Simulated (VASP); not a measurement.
# Sc6Te2Ru (P-62m) in VASP: further runs, part 2 of 2

VASP 6.6.1. Earlier steps stand in the parts before.

### 3 Single point, PBEsol (20.65 Å³/atom)

This run uses another cell than the first one, of 20.65 Å³/atom.

Input file INCAR:

```
PREC = Accurate ; ENCUT = 520
EDIFF = 1E-6 ; ISMEAR = 0
SIGMA = 0.1 ; LREAL = F
LASPH = T ; NELM = 100
ALGO = Fast ; ISIF = 2
LWAVE = F ; LCHARG = F
GGA = PS ; NBANDS = 56
```

Input file KPOINTS:

```
regular mesh
0
Gamma
  6 6 10
```

Input file POSCAR:

```
Sc6Te2Ru
1.0
    7.5943365651      0.0000000000      0.0000000000
   -3.7971682826      6.5768883903      0.0000000000
    0.0000000000      0.0000000000      3.7212940552
Sc Te Ru
6 2 1
Direct
    0.2411510911      0.0000000000      0.5000000000
    0.0000000000      0.2411510911      0.5000000000
    0.7588489089      0.7588489089      0.5000000000
    0.6096156183      0.0000000000      0.0000000000
    0.0000000000      0.6096156183      0.0000000000
    0.3903843817      0.3903843817      0.0000000000
    0.3333333333      0.6666666667      0.5000000000
    0.6666666667      0.3333333333      0.5000000000
    0.0000000000      0.0000000000      0.0000000000
```

Potentials or basis: VASP PAW PBE potentials, release 64 (Sc_sv, Te, Ru_pv).

On the command line:

```bash
$ cat potpaw_PBE.64/Sc_sv/POTCAR potpaw_PBE.64/Te/POTCAR potpaw_PBE.64/Ru_pv/POTCAR > POTCAR
$ mpirun -np 1 vasp_std > vasp.out
```

OUTCAR:

```text
PREC = Accurate
   ENCUT = 520
   EDIFF = 1E-6
   ISMEAR = 0
   LREAL = F
   LASPH = T
   NELM = 100
   ISIF = 2
   GGA = PS

 ion  position               nearest neighbor table
   1  0.241  0.000  0.500-   9 2.61   9 2.61   7 2.94   8 2.94   3 3.17   2 3.17   5 3.19   5 3.19
                             6 3.19   6 3.19   4 3.36   4 3.36
   2  0.000  0.241  0.500-   9 2.61   9 2.61   8 2.94   7 2.94   1 3.17   3 3.17   6 3.19   6 3.19
                             4 3.19   4 3.19   5 3.36   5 3.36
   3  0.759  0.759  0.500-   9 2.61   9 2.61   7 2.94   8 2.94   1 3.17   2 3.17   5 3.19   5 3.19
                             4 3.19   4 3.19   6 3.36   6 3.36
   4  0.610  0.000  0.000-   9 2.96   8 2.99   8 2.99   7 2.99   7 2.99   2 3.19   2 3.19   3 3.19
                             3 3.19   1 3.36   1 3.36
   5  0.000  0.610  0.000-   9 2.96   7 2.99   7 2.99   8 2.99   8 2.99   3 3.19   3 3.19   1 3.19
                             1 3.19   2 3.36   2 3.36
   6  0.390  0.390  0.000-   9 2.96   8 2.99   8 2.99   7 2.99   7 2.99   2 3.19   2 3.19   1 3.19
                             1 3.19   3 3.36   3 3.36
   7  0.333  0.667  0.500-   1 2.94   2 2.94   3 2.94   5 2.99   5 2.99   4 2.99   4 2.99   6 2.99
                             6 2.99
   8  0.667  0.333  0.500-   2 2.94   1 2.94   3 2.94   4 2.99   4 2.99   5 2.99   5 2.99   6 2.99
                             6 2.99
   9  0.000  0.000  0.000-   1 2.61   1 2.61   3 2.61   3 2.61   2 2.61   2 2.61   4 2.96   6 2.96
                             5 2.96

  LATTYP: Found a hexagonal cell.
 ALAT       =     7.5943365651
 C/A-ratio  =     0.4900091039

  Lattice vectors:

 A1 = (   7.5943365651,   0.0000000000,   0.0000000000)
 A2 = (  -3.7971682826,   6.5768883903,   0.0000000000)
 A3 = (   0.0000000000,   0.0000000000,   3.7212940552)

Analysis of symmetry for initial positions (statically):
=====================================================================
 Subroutine PRICEL returns:
 Original cell was already a primitive cell.

 Routine SETGRP: Setting up the symmetry group for a
 hexagonal supercell.

 Subroutine GETGRP returns: Found 12 space group operations
 (whereof 12 operations were pure point group operations)
 out of a pool of 24 trial point group operations.

The static configuration has the point symmetry D_3h.

Analysis of symmetry for dynamics (positions and initial velocities):
=====================================================================
 Subroutine PRICEL returns:
 Original cell was already a primitive cell.

 Routine SETGRP: Setting up the symmetry group for a
 hexagonal supercell.

 Subroutine GETGRP returns: Found 12 space group operations
 (whereof 12 operations were pure point group operations)
 out of a pool of 24 trial point group operations.

The dynamic configuration has the point symmetry D_3h.

 Subroutine INISYM returns: Found 12 space group operations
 (whereof 12 operations are pure point group operations),
 and found     1 'primitive' translations

----------------------------------------------------------------------------------------

                                     Primitive cell

  volume of cell :     185.8679

  direct lattice vectors                    reciprocal lattice vectors
     7.594336565  0.000000000  0.000000000     0.131677072  0.076023793  0.000000000
[... 59 lines left out ...]
  0.333333 -0.000000  0.000000      6.000000
  0.500000  0.000000  0.000000      3.000000
  0.166667  0.166667  0.000000      6.000000
  0.333333  0.166667  0.000000     12.000000
[... 16 lines left out ...]
  0.166667  0.000000  0.300000     12.000000
  0.333333 -0.000000  0.300000     12.000000
 [... further k-points ...]
   k-points           NKPTS =     42   k-points in BZ     NKDIM =     42   number of bands    NBANDS=     56
   number of dos      NEDOS =    301   number of ions     NIONS =      9
   total plane-waves  NPLWV =  87808
   dimension x,y,z NGX =    56 NGY =   56 NGZ =   28
   dimension x,y,z NGXF=   112 NGYF=  112 NGZF=   56
   ions per type =               6   2   1
   NGX,Y,Z   is equivalent  to a cutoff of  12.26, 12.26, 12.51 a.u.
   NGXF,Y,Z  is equivalent  to a cutoff of  24.52, 24.52, 25.02 a.u.
 SYSTEM =  unknown system
   PREC   = accura    normal or accurate (medium, high low for compatibility)
   ISTART =      0    job   : 0-new  1-cont  2-samecut
   ICHARG =      2    charge: 1-file 2-atom 10-const
   ISPIN  =      1    spin polarized calculation?
   LNONCOLLINEAR =      F non collinear calculations
   LSORBIT =      F    spin-orbit coupling
   LASPH  =      T    aspherical Exc in radial PAW
   ENCUT  =  520.0 eV  38.22 Ry    6.18 a.u.  14.12 14.12  6.92*2*pi/ulx,y,z
   NELM   =    100;   NELMIN=  2; NELMDL= -5     # of ELM steps
   EDIFF  = 0.1E-05   stopping-criterion for ELM
   LREAL  =      F    real-space projection
   EDIFFG = 0.1E-04   stopping-criterion for IOM
   NSW    =      0    number of steps for IOM
   IBRION =     -1    ionic relax: 0-MD 1-quasi-New 2-CG
   NFREE  =      0    steps in history (QN), initial steepest desc. (CG)
   ISIF   =      2    stress and relaxation
   ISYM   =      2    0-nonsym 1-usesym 2-fastsym
   POTIM  = 0.5000    time-step for ionic-motion
   TEBEG  =    0.0;   TEEND  =   0.0 temperature during run
   PSTRESS=    0.0 pullay stress
   NELECT =      92.0000    total number of electrons
   NUPDOWN=      -1.0000    fix difference up-down
   EMIN   =  10.00;   EMAX   =-10.00  energy-range for DOS
   EFERMI =   0.00;   METHOD = LEGACY
   ISMEAR =     0;   SIGMA  =   0.10  broadening in eV -4-tet -1-fermi 0-gaus
   EFERMI_NEDOS =   21; number of points for ismear=-14 and -15
   IALGO  =     68    algorithm
   IMIX   =      4    mixing-type and parameters
     AMIX     =   0.40;   BMIX     =  1.00
     AMIX_MAG =   1.60;   BMIX_MAG =  1.00
  volume/ion in A,a.u.               =      20.65       139.37
  Fermi-wavevector in a.u.,A,eV,Ry     =   1.294999  2.447193 22.817265  1.677022
  Thomas-Fermi vector in A             =   2.426546
   LORBIT       =      0    0 simple, 1 ext, 2 COOP (PROOUT), +10 PAW based schemes
   GGA     = PS    functional components
   LHFCALC =     F    Hartree Fock is set to
   AEXX    =    0.0000 exact exchange contribution
   IVDW    =     0    specifies the selected vdW correction
   LEPSILON=     F    determine dielectric tensor
   LRPA    =     F    only Hartree local field effects (RPA)
 non-spin polarized calculation
 RMM-DIIS sequential band-by-band and
 Gauss-broadening in eV      SIGMA  =   0.10
  energy-cutoff  :      520.00
  volume of cell :      185.87
 maximum number of plane-waves:      5036
   NGX = 29   NGY = 29   NGZ = 13

 number of electron      92.0000004 magnetization

 Free energy of the ion-electron system (eV)
  ---------------------------------------------------
  ext. energy  EPLUGINS =         0.00000000
  ---------------------------------------------------
  free energy    TOTEN  =       -63.63799197 eV

  energy without entropy =      -63.59563175  energy(sigma->0) =      -63.61681186

 E-fermi :   6.9543     XC(G=0): -11.0000

 val. band max:        6.9461949819   @ k =   0.3333   0.1667   0.4000
 cond. band min:       6.9641168446   @ k =   0.1667   0.0000   0.1000
 fundamental gap:      0.0179218627
 Fermi energy:         6.9543350813

 k-point     1 :       0.0000    0.0000    0.0000
  band No.  band energies     occupation
      1     -42.4133      2.00000
      2     -42.4088      2.00000
      3     -42.4088      2.00000
      4     -41.9763      2.00000
      5     -41.9601      2.00000
      6     -41.9601      2.00000
[... 1405 lines left out ...]
     55       8.7402      0.00000
     56       9.1454      0.00000

 [... further k-points ...]
[... 5 lines left out ...]
  --------------------------------------------------------------------------------------
  -------------------------------------------------------------------------------------
  Total        3.2806566      3.2806566      3.2318129     -0.0000000     -0.0000000      0.0000000
  in kB       28.2791954     28.2791954     27.8581637     -0.0000000     -0.0000000      0.0000000
  external PRESSURE =      28.1388515 kB  Pullay stress =       0.0000000 kB

 VOLUME and BASIS-vectors are now :
 -----------------------------------------------------------------------------
  energy-cutoff  :      520.00
  volume of cell :      185.87
      direct lattice vectors                 reciprocal lattice vectors
     7.594336565  0.000000000  0.000000000     0.131677072  0.076023793  0.000000000
    -3.797168283  6.576888390  0.000000000     0.000000000  0.152047586  0.000000000
     0.000000000  0.000000000  3.721294055     0.000000000  0.000000000  0.268723725

 POSITION                                       TOTAL-FORCE (eV/Angst)
 -----------------------------------------------------------------------------------
      1.83138      0.00000      1.86065         0.007994     -0.000000      0.000000
     -0.91569      1.58602      1.86065        -0.003997      0.006923      0.000000
      2.88148      4.99086      1.86065        -0.003997     -0.006923     -0.000000
      4.62963      0.00000      0.00000        -0.002851     -0.000000     -0.000000
     -2.31481      4.00937      0.00000         0.001426     -0.002469      0.000000
      1.48236      2.56751      0.00000         0.001426      0.002469      0.000000
     -0.00000      4.38459      1.86065         0.000000     -0.000000      0.000000
      3.79717      2.19230      1.86065        -0.000000     -0.000000      0.000000
      0.00000      0.00000      0.00000         0.000000     -0.000000      0.000000
 -----------------------------------------------------------------------------------
    total drift:                               -0.000002     -0.000003      0.000001

  FREE ENERGIE OF THE ION-ELECTRON SYSTEM (eV)
  ---------------------------------------------------
  free  energy   TOTEN  =       -63.6379919688 eV

  energy  without entropy=      -63.5956317550  energy(sigma->0) =      -63.61681186
```

Wall time 16 min (1 thread of Oxide Virtual Turin-like, shared host); peak memory 0.49 GiB.

What came out:

```
Free energy            : -63.6380 eV
Pressure               : 2.8 GPa
Largest force          : 0.008 eV/Å
Band gap on the k mesh : zero (bands 46 and 47 overlap by 0.53 eV)
```

Forces on the atoms (eV/Å):
```
Sc   0.008  0.000  0.000
Sc  -0.004  0.007  0.000
Sc  -0.004 -0.007  0.000
Sc  -0.003  0.000  0.000
Sc   0.001 -0.002  0.000
Sc   0.001  0.002  0.000
Te   0.000  0.000  0.000
Te   0.000  0.000  0.000
Ru   0.000  0.000  0.000
```

Caveat: the PAW data sets were made with another functional, which shifts forces and pressure a little; spin-orbit coupling is left out, which moves the levels of the heavy elements.
